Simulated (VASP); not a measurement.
# From VASP inputs to the unnamed code: CaHCl (strained measured structure)

INCAR

```
LASPH = .TRUE.
ENCUT = 520
GGA = PE
IBRION = -1
LCHARG = .FALSE.
LREAL = .FALSE.
ISIF = 2
PREC = Accurate
SIGMA = 0.02
NSW = 0
ISMEAR = -1
NELM = 120
EDIFF = 1E-7
LWAVE = .FALSE.
NBANDS = 27
```

KPOINTS

```
KPOINTS created by Atomic Simulation Environment
0
Gamma
6 6 4
0 0 0
```

KPOINTS_OPT

```
special points
7
Reciprocal
0.0000000000 0.0000000000 0.0000000000 1
0.0000000000 0.5000000000 0.0000000000 1
0.5000000000 0.5000000000 0.0000000000 1
0.0000000000 0.0000000000 0.5000000000 1
0.0000000000 0.5000000000 0.5000000000 1
0.5000000000 0.5000000000 0.5000000000 1
-0.1093750000 0.1093750000 -0.5000000000 1
```

POSCAR

```
Ca H  Cl
 1.0000000000000000
     3.5980030743999998    0.0000000000000000    0.0000000000000000
     0.0000000000000000    3.5980030743999998    0.0000000000000000
     0.0000000000000000    0.0000000000000000    6.4475242274999998
 Ca  H   Cl
   2   2   2
Cartesian
 -0.0000000000000000  1.7990015371999999  1.2609737212449994
  1.7990015371999999 -0.0000000000000000  5.1865505062550010
  0.0000000000000000  0.0000000000000000  0.0000000000000000
  1.7990015371999999  1.7990015371999999  0.0000000000000000
  0.0000000000000000  1.7990015371999999  4.1758229580836153
  1.7990015371999999 -0.0000000000000000  2.2717012694163823
```

VASP ran with the recommended PBE PAW datasets (36 valence electrons in the cell).

Translate these files to an unnamed-code input.



```yaml
crystal:
  lattice:
    - [3.5980030744, 0.0, 0.0]
    - [0.0, 3.5980030744, 0.0]
    - [0.0, 0.0, 6.4475242275]
  atoms:
    - { symbol: Ca, position: [0.0, 0.5, 0.1955748713] }
    - { symbol: Ca, position: [0.5, 0.0, 0.8044251287] }
    - { symbol: H, position: [0.0, 0.0, 0.0] }
    - { symbol: H, position: [0.5, 0.5, 0.0] }
    - { symbol: Cl, position: [0.0, 0.5, 0.6476630115] }
    - { symbol: Cl, position: [0.5, 0.0, 0.3523369885] }
kpoints:
  mp_grid: { grid: [6, 6, 4] }
  band_path:
    path:
      - [0.0, 0.0, 0.0]
      - [0.0, 0.5, 0.0]
      - [0.5, 0.5, 0.0]
      - [0.0, 0.0, 0.5]
      - [0.0, 0.5, 0.5]
      - [0.5, 0.5, 0.5]
      - [-0.109375, 0.109375, -0.5]
    npoints: 1
hamiltonian:
  xc: pbe
scf:
  occupations: { method: fermi_dirac, width: 0.02 }
  n_extra_bands: 5
output:
  forces: true
  stress: true
  eigenvalues: true
```

Other inputs would serve too.

```
                                VASP    unnamed
gap between bands v and c    3.64 eV    3.63 eV
         least direct gap    3.70 eV    3.69 eV
                 pressure   13.6 GPa   13.4 GPa
            largest force  0.05 eV/Å  0.05 eV/Å
```

The two codes use different PAW datasets and cutoffs. VASP's cell holds 36 valence electrons and the unnamed code's 36. The unnamed code's stress includes a Pulay correction; VASP's doesn't.

Cost: the PBE single point behind this (6 atoms in its input) took 64 s of wall time on one MPI rank of Intel Xeon Platinum 8488C. The command was `mpirun -np 1 vasp_std`. The host was shared, so the time is rough.
